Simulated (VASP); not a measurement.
# Al2Zn (P-3m1) in VASP: notebook

Runs on Al2Zn. Level: r2SCAN. Tasks: single point.

All numbers are computed with VASP 6.6.1; they aren't measurements. Logs are shortened: lines on timing, memory, paths and dates and some standing lists are left out, and cuts for length are marked.

## (1) The cell of the first run

It takes space group P-3m1 (No. 164, trigonal). The conventional cell has a = 2.795 Å, b = 2.795 Å, c = 6.876 Å, α = 90.00°, β = 90.00°, γ = 120.00°. Al (site symmetry 3m) has 3 Zn at 2.79 Å and 9 Al at 2.80 to 2.84 Å within 3.7 Å. Within 3.7 Å of Zn (site symmetry -3m) lie 6 Al at 2.79 Å and 6 Zn at 2.80 Å.

## (2) Single point, r2SCAN

File POSCAR:

```
Al2Zn
1.0
    2.7954430739      0.0000000000      0.0000000000
   -1.3977215369      2.4209247168      0.0000000000
    0.0000000000      0.0000000000      6.8760049968
Al Zn
2 1
Direct
    0.3333333333      0.6666666667      0.3302930193
    0.6666666667      0.3333333333      0.6697069807
    0.0000000000      0.0000000000      0.0000000000
```

File INCAR.step1:

```
  PREC = Accurate
  ENCUT = 520
  ISMEAR = 0
  SIGMA = 0.1
  LREAL = F
  LASPH = T
  NELM = 60
  NBANDS = 16
  GGA = PE
  ALGO = Normal
  EDIFF = 1E-4
  LWAVE = T
  LCHARG = F
```

File INCAR.step2:

```
  PREC = Accurate
  ENCUT = 520
  EDIFF = 1E-6
  ISMEAR = 0
  SIGMA = 0.1
  LREAL = F
  LASPH = T
  NELM = 60
  ALGO = Normal
  ISIF = 2
  LWAVE = F
  LCHARG = T
  METAGGA = R2SCAN
  LMIXTAU = T
  LELF = T
  LVHAR = T
  NBANDS = 16
  ISTART = 1
```

File KPOINTS:

```
regular mesh
0
Gamma
  18 18 6
```

Potentials or basis: VASP PAW PBE potentials, release 64 (Al, Zn).

Launch:

```
> cat potpaw_PBE.64/Al/POTCAR potpaw_PBE.64/Zn/POTCAR > POTCAR
> cp INCAR.step1 INCAR
> mpirun -np 1 vasp_std > vasp.out
> cp INCAR.step2 INCAR
> mpirun -np 1 vasp_std > vasp.out
```

OUTCAR:

```text
PREC = Accurate
   ENCUT = 520
   EDIFF = 1E-6
   ISMEAR = 0
   LREAL = F
   LASPH = T
   NELM = 60
   ISIF = 2
   METAGGA = R2SCAN
   ISTART = 1

 ion  position               nearest neighbor table
   1  0.333  0.667  0.330-   3 2.79   3 2.79   3 2.79   2 2.84   2 2.84   2 2.84
   2  0.667  0.333  0.670-   3 2.79   3 2.79   3 2.79   1 2.84   1 2.84   1 2.84
   3  0.000  0.000  0.000-   1 2.79   2 2.79   1 2.79   2 2.79   2 2.79   1 2.79

  LATTYP: Found a hexagonal cell.
 ALAT       =     2.7954430739
 C/A-ratio  =     2.4597191984

  Lattice vectors:

 A1 = (   2.7954430739,   0.0000000000,   0.0000000000)
 A2 = (  -1.3977215369,   2.4209247168,   0.0000000000)
 A3 = (   0.0000000000,   0.0000000000,   6.8760049968)

Analysis of symmetry for initial positions (statically):
=====================================================================
 Subroutine PRICEL returns:
 Original cell was already a primitive cell.

 Routine SETGRP: Setting up the symmetry group for a
 hexagonal supercell.

 Subroutine GETGRP returns: Found 12 space group operations
 (whereof 12 operations were pure point group operations)
 out of a pool of 24 trial point group operations.

The static configuration has the point symmetry D_3d.

Analysis of symmetry for dynamics (positions and initial velocities):
=====================================================================
 Subroutine PRICEL returns:
 Original cell was already a primitive cell.

 Routine SETGRP: Setting up the symmetry group for a
 hexagonal supercell.

 Subroutine GETGRP returns: Found 12 space group operations
 (whereof 12 operations were pure point group operations)
 out of a pool of 24 trial point group operations.

The dynamic configuration has the point symmetry D_3d.

 Subroutine INISYM returns: Found 12 space group operations
 (whereof 12 operations are pure point group operations),
 and found     1 'primitive' translations

----------------------------------------------------------------------------------------

                                     Primitive cell

  volume of cell :      46.5338

  direct lattice vectors                    reciprocal lattice vectors
     2.795443074  0.000000000  0.000000000     0.357725045  0.206532651  0.000000000
    -1.397721537  2.420924717  0.000000000     0.000000000  0.413065302  0.000000000
     0.000000000  0.000000000  6.876004997     0.000000000  0.000000000  0.145433286

  length of vectors
     2.795443074  2.795443074  6.876004997     0.413065302  0.413065302  0.145433286

  position of ions in fractional coordinates (direct lattice)
     0.333333333  0.666666667  0.330293019
     0.666666667  0.333333333  0.669706981
     0.000000000  0.000000000  0.000000000

  ion indices of the primitive-cell ions
   primitive index   ion index
                 1           1
                 2           2
                 3           3

----------------------------------------------------------------------------------------

 KPOINTS: regular mesh

Automatic generation of k-mesh.
 Grid dimensions read from file:
 generate k-points for:   18   18    6

 Generating k-lattice:

  Cartesian coordinates                     Fractional coordinates (reciprocal lattice)
     0.019873614  0.011474036  0.000000000     0.055555556  0.000000000  0.000000000
     0.000000000  0.022948072  0.000000000     0.000000000  0.055555556  0.000000000
     0.000000000  0.000000000  0.024238881     0.000000000  0.000000000  0.166666667

  Length of vectors
     0.022948072  0.022948072  0.024238881

  Shift w.r.t. Gamma in fractional coordinates (k-lattice)
     0.000000000  0.000000000  0.000000000

 Subroutine IBZKPT returns following result:
 ===========================================

 Found    202 irreducible k-points:

 Following reciprocal coordinates:
            Coordinates               Weight
  0.000000  0.000000  0.000000      1.000000
  0.055556 -0.000000  0.000000      6.000000
  0.111111 -0.000000  0.000000      6.000000
  0.166667 -0.000000  0.000000      6.000000
  0.222222  0.000000  0.000000      6.000000
  0.277778  0.000000  0.000000      6.000000
[... 16 lines left out ...]
  0.333333  0.111111  0.000000     12.000000
  0.388889  0.111111  0.000000     12.000000
 [... further k-points ...]
   k-points           NKPTS =    202   k-points in BZ     NKDIM =    202   number of bands    NBANDS=     16
   number of dos      NEDOS =    301   number of ions     NIONS =      3
   total plane-waves  NPLWV =  31104
   dimension x,y,z NGX =    24 NGY =   24 NGZ =   54
   dimension x,y,z NGXF=    48 NGYF=   48 NGZF=  108
   ions per type =               2   1
   NGX,Y,Z   is equivalent  to a cutoff of  14.27, 14.27, 13.06 a.u.
   NGXF,Y,Z  is equivalent  to a cutoff of  28.55, 28.55, 26.11 a.u.
 SYSTEM =  unknown system
   PREC   = accura    normal or accurate (medium, high low for compatibility)
   ISTART =      1    job   : 0-new  1-cont  2-samecut
   ICHARG =      0    charge: 1-file 2-atom 10-const
   ISPIN  =      1    spin polarized calculation?
   LNONCOLLINEAR =      F non collinear calculations
   LSORBIT =      F    spin-orbit coupling
   LASPH  =      T    aspherical Exc in radial PAW
   ENCUT  =  520.0 eV  38.22 Ry    6.18 a.u.   5.20  5.20 12.78*2*pi/ulx,y,z
   NELM   =     60;   NELMIN=  2; NELMDL=  0     # of ELM steps
   EDIFF  = 0.1E-05   stopping-criterion for ELM
   LREAL  =      F    real-space projection
   EDIFFG = 0.1E-04   stopping-criterion for IOM
   NSW    =      0    number of steps for IOM
   IBRION =     -1    ionic relax: 0-MD 1-quasi-New 2-CG
   NFREE  =      0    steps in history (QN), initial steepest desc. (CG)
   ISIF   =      2    stress and relaxation
   ISYM   =      2    0-nonsym 1-usesym 2-fastsym
   POTIM  = 0.5000    time-step for ionic-motion
   TEBEG  =    0.0;   TEEND  =   0.0 temperature during run
   PSTRESS=    0.0 pullay stress
   NELECT =      18.0000    total number of electrons
   NUPDOWN=      -1.0000    fix difference up-down
   EMIN   =  10.00;   EMAX   =-10.00  energy-range for DOS
   EFERMI =   0.00;   METHOD = LEGACY
   ISMEAR =     0;   SIGMA  =   0.10  broadening in eV -4-tet -1-fermi 0-gaus
   EFERMI_NEDOS =   21; number of points for ismear=-14 and -15
   IALGO  =     38    algorithm
   IMIX   =      4    mixing-type and parameters
     AMIX     =   0.40;   BMIX     =  1.00
     AMIX_MAG =   1.60;   BMIX_MAG =  1.00
  volume/ion in A,a.u.               =      15.51       104.68
  Fermi-wavevector in a.u.,A,eV,Ry     =   1.192824  2.254110 19.358758  1.422829
  Thomas-Fermi vector in A             =   2.328853
   LORBIT       =      0    0 simple, 1 ext, 2 COOP (PROOUT), +10 PAW based schemes
   METAGGA = R2SCAN    functional components
   LHFCALC =     F    Hartree Fock is set to
   AEXX    =    0.0000 exact exchange contribution
   IVDW    =     0    specifies the selected vdW correction
   LEPSILON=     F    determine dielectric tensor
   LRPA    =     F    only Hartree local field effects (RPA)
 non-spin polarized calculation
 Gauss-broadening in eV      SIGMA  =   0.10
  energy-cutoff  :      520.00
  volume of cell :       46.53
 maximum number of plane-waves:      1288
 NGX is ok and might be reduce to    24
   NGX = 11   NGY = 11   NGZ = 25

 number of electron      17.9999994 magnetization

 Free energy of the ion-electron system (eV)
  ---------------------------------------------------
  ext. energy  EPLUGINS =         0.00000000
  ---------------------------------------------------
  free energy    TOTEN  =       -22.29952616 eV

  energy without entropy =      -22.29499483  energy(sigma->0) =      -22.29726049

 E-fermi :   6.8325     XC(G=0): -11.6244

 val. band max:        6.8242652866   @ k =   0.3333   0.0000   0.1667
 cond. band min:       6.8345273910   @ k =  -0.1111   0.3889   0.1667
 fundamental gap:      0.0102621044
 Fermi energy:         6.8324793083

 k-point     1 :       0.0000    0.0000    0.0000
  band No.  band energies     occupation
      1      -5.0938      2.00000
      2      -2.0792      2.00000
      3      -1.8550      2.00000
      4      -1.1862      2.00000
      5      -1.1860      2.00000
      6      -0.9016      2.00000
[... 8 lines left out ...]
     15      21.7027      0.00000
     16      22.0399      0.00000

 k-point     2 :       0.0556   -0.0000    0.0000
  band No.  band energies     occupation
      1      -5.0108      2.00000
      2      -2.0194      2.00000
      3      -1.8097      2.00000
      4      -1.1952      2.00000
      5      -1.1693      2.00000
      6      -0.8661      2.00000
[... 8 lines left out ...]
     15      20.5361      0.00000
     16      21.3060      0.00000

 k-point     3 :       0.1111   -0.0000    0.0000
  band No.  band energies     occupation
      1      -4.7626      2.00000
      2      -1.8585      2.00000
      3      -1.6984      2.00000
      4      -1.2178      2.00000
      5      -1.1205      2.00000
      6      -0.8629      2.00000
[... 8 lines left out ...]
     15      19.6748      0.00000
     16      19.9879      0.00000

 k-point     4 :       0.1667   -0.0000    0.0000
  band No.  band energies     occupation
      1      -4.3521      2.00000
      2      -1.6658      2.00000
      3      -1.5877      2.00000
      4      -1.2330      2.00000
      5      -1.0448      2.00000
      6      -0.8776      2.00000
[... 8 lines left out ...]
     15      18.4144      0.00000
     16      19.1747      0.00000
[... 324 lines left out ...]
 k-point    22 :       0.2778    0.1111    0.0000
  band No.  band energies     occupation
      1      -2.0881      2.00000
      2      -1.5547      2.00000
      3      -1.4706      2.00000
      4      -1.0426      2.00000
      5      -0.9738      2.00000
      6      -0.6301      2.00000
[... 8 lines left out ...]
     15      14.4867      0.00000
     16      15.2288      0.00000

 k-point    23 :       0.3333    0.1111    0.0000
  band No.  band energies     occupation
      1      -1.6820      2.00000
      2      -1.5253      2.00000
      3      -1.3552      2.00000
      4      -1.0006      2.00000
      5      -0.8559      2.00000
      6      -0.2339      2.00000
[... 8 lines left out ...]
     15      14.1675      0.00000
     16      14.7983      0.00000

 k-point    24 :       0.3889    0.1111    0.0000
  band No.  band energies     occupation
      1      -1.6769      2.00000
      2      -1.5295      2.00000
      3      -1.1791      2.00000
      4      -1.0152      2.00000
      5      -0.7424      2.00000
      6       0.7159      2.00000
[... 8 lines left out ...]
     15      14.2140      0.00000
     16      14.5586      0.00000

 [... further k-points ...]

------------------------ aborting loop because EDIFF is reached ----------------------------------------

  FORCE on cell =-STRESS in cart. coord.  units (eV):
  Direction    XX          YY          ZZ          XY          YZ          ZX
  --------------------------------------------------------------------------------------
  -------------------------------------------------------------------------------------
  Total       -0.0404388     -0.0404388     -0.0244320     -0.0000000      0.0000000     -0.0000000
  in kB       -1.3923258     -1.3923258     -0.8412047     -0.0000000      0.0000000     -0.0000000
  external PRESSURE =      -1.2086188 kB  Pullay stress =       0.0000000 kB

 VOLUME and BASIS-vectors are now :
 -----------------------------------------------------------------------------
  energy-cutoff  :      520.00
  volume of cell :       46.53
      direct lattice vectors                 reciprocal lattice vectors
     2.795443074  0.000000000  0.000000000     0.357725045  0.206532651  0.000000000
    -1.397721537  2.420924717  0.000000000     0.000000000  0.413065302  0.000000000
     0.000000000  0.000000000  6.876004997     0.000000000  0.000000000  0.145433286

 POSITION                                       TOTAL-FORCE (eV/Angst)
 -----------------------------------------------------------------------------------
     -0.00000      1.61395      2.27110        -0.000000      0.000000      0.012816
      1.39772      0.80697      4.60491        -0.000000     -0.000000     -0.012816
      0.00000      0.00000      0.00000         0.000000      0.000000      0.000000
 -----------------------------------------------------------------------------------
    total drift:                                0.000000      0.000000      0.000000

  FREE ENERGIE OF THE ION-ELECTRON SYSTEM (eV)
  ---------------------------------------------------
  free  energy   TOTEN  =       -22.2995261626 eV

  energy  without entropy=      -22.2949948273  energy(sigma->0) =      -22.29726049
```

Wall time 9.7 min (1 thread of AMD EPYC 7R13 (Zen 3), shared host); peak memory 0.26 GiB.

What came out:

| Property | Result |
| --- | --- |
| Free energy | -22.2995 eV |
| Pressure | -0.1 GPa |
| Largest force | 0.013 eV/Å |
| Band gap on the k mesh | zero (bands 9 and 10 overlap by 3.92 eV) |

Forces on the atoms (eV/Å):
```
Al   0.000  0.000  0.013
Al   0.000  0.000 -0.013
Zn   0.000  0.000  0.000
```

Levels at points of the mesh, in eV from the Fermi level:
```tsv
k point	band 7	band 8	band 9	band 10	band 11	band 12
(0.00, 0.00, 0.00)	-7.68	-7.68	1.09	1.83	12.47	12.47
(0.50, 0.00, 0.00)	-4.98	-2.72	-1.84	-1.30	-0.60	6.87
(0.00, 0.00, 0.50)	-7.68	-4.70	-3.67	7.84	8.97	12.84
(0.50, 0.00, 0.50)	-4.48	-3.98	-3.36	1.67	2.38	2.48
```

Caveat: the PAW data sets were made with another functional, which shifts forces and pressure a little.

## (3) Single point, r2SCAN (15.98 Å³/atom)

This run uses another cell than the first one, of 15.98 Å³/atom.

File POSCAR:

```
Al2Zn
1.0
    2.8197444554      0.0000000000      0.0000000000
   -1.4098722277      2.4419703306      0.0000000000
    0.0000000000      0.0000000000      6.9607367778
Al Zn
2 1
Direct
    0.3333333333      0.6666666667      0.3304309247
    0.6666666667      0.3333333333      0.6695690753
    0.0000000000      0.0000000000      0.0000000000
```

File INCAR.step1:

```
PREC = Accurate
ENCUT = 520
ISMEAR = 0
SIGMA = 0.1
LREAL = False
LASPH = True
NELM = 100
NBANDS = 16
GGA = PE
ALGO = Normal
EDIFF = 1E-4
LWAVE = True
LCHARG = False
```

File INCAR.step2:

```
PREC = Accurate
ENCUT = 520
EDIFF = 1E-6
ISMEAR = 0
SIGMA = 0.1
LREAL = False
LASPH = True
NELM = 100
ALGO = Normal
ISIF = 2
LWAVE = False
LCHARG = True
METAGGA = R2SCAN
LMIXTAU = True
LELF = True
LVHAR = True
NBANDS = 16
ISTART = 1
```

KPOINTS is that of step 2.

Potentials or basis: VASP PAW PBE potentials, release 64 (Al, Zn).

Launch:

```
> cat potpaw_PBE.64/Al/POTCAR potpaw_PBE.64/Zn/POTCAR > POTCAR
> cp INCAR.step1 INCAR
> mpirun -np 1 vasp_std > vasp.out
> cp INCAR.step2 INCAR
> mpirun -np 1 vasp_std > vasp.out
```

Run time: 10 min. Hardware: 1 thread of AMD EPYC 7R13 (Zen 3), shared host; peak memory 0.26 GiB.

It converged, with:

```yaml
Free_energy: -22.2868 eV
Pressure: -2.6 GPa
Largest_force: 0.006 eV/Å
Band_gap_on_the_k_mesh: zero (bands 9 and 10 overlap by 3.90 eV)
```

Forces on the atoms (eV/Å):
```
Al   0.000  0.000  0.006
Al   0.000  0.000 -0.006
Zn   0.000  0.000  0.000
```

Levels at points of the mesh, in eV from the Fermi level:
```csv
k point,band 5,band 6,band 7,band 8,band 9,band 10,band 11,band 12,band 13,band 14
"(0.00, 0.00, 0.00)",-7.93,-7.62,-7.61,-7.61,1.05,1.71,12.33,12.33,12.61,12.62
"(0.50, 0.00, 0.00)",-7.36,-5.09,-4.88,-2.65,-1.77,-1.31,-0.61,6.77,6.81,7.02
"(0.00, 0.00, 0.50)",-7.93,-7.61,-7.61,-4.59,-3.69,7.67,8.68,12.65,12.65,12.74
"(0.50, 0.00, 0.50)",-7.36,-4.86,-4.41,-3.86,-3.32,1.70,2.30,2.41,2.93,7.22
```

Caveat: the PAW data sets were made with another functional, which shifts forces and pressure a little.

(Part 1 of 2 ends here.)

The gap in the log of VASP goes by the Fermi energy; the results here count the filled bands.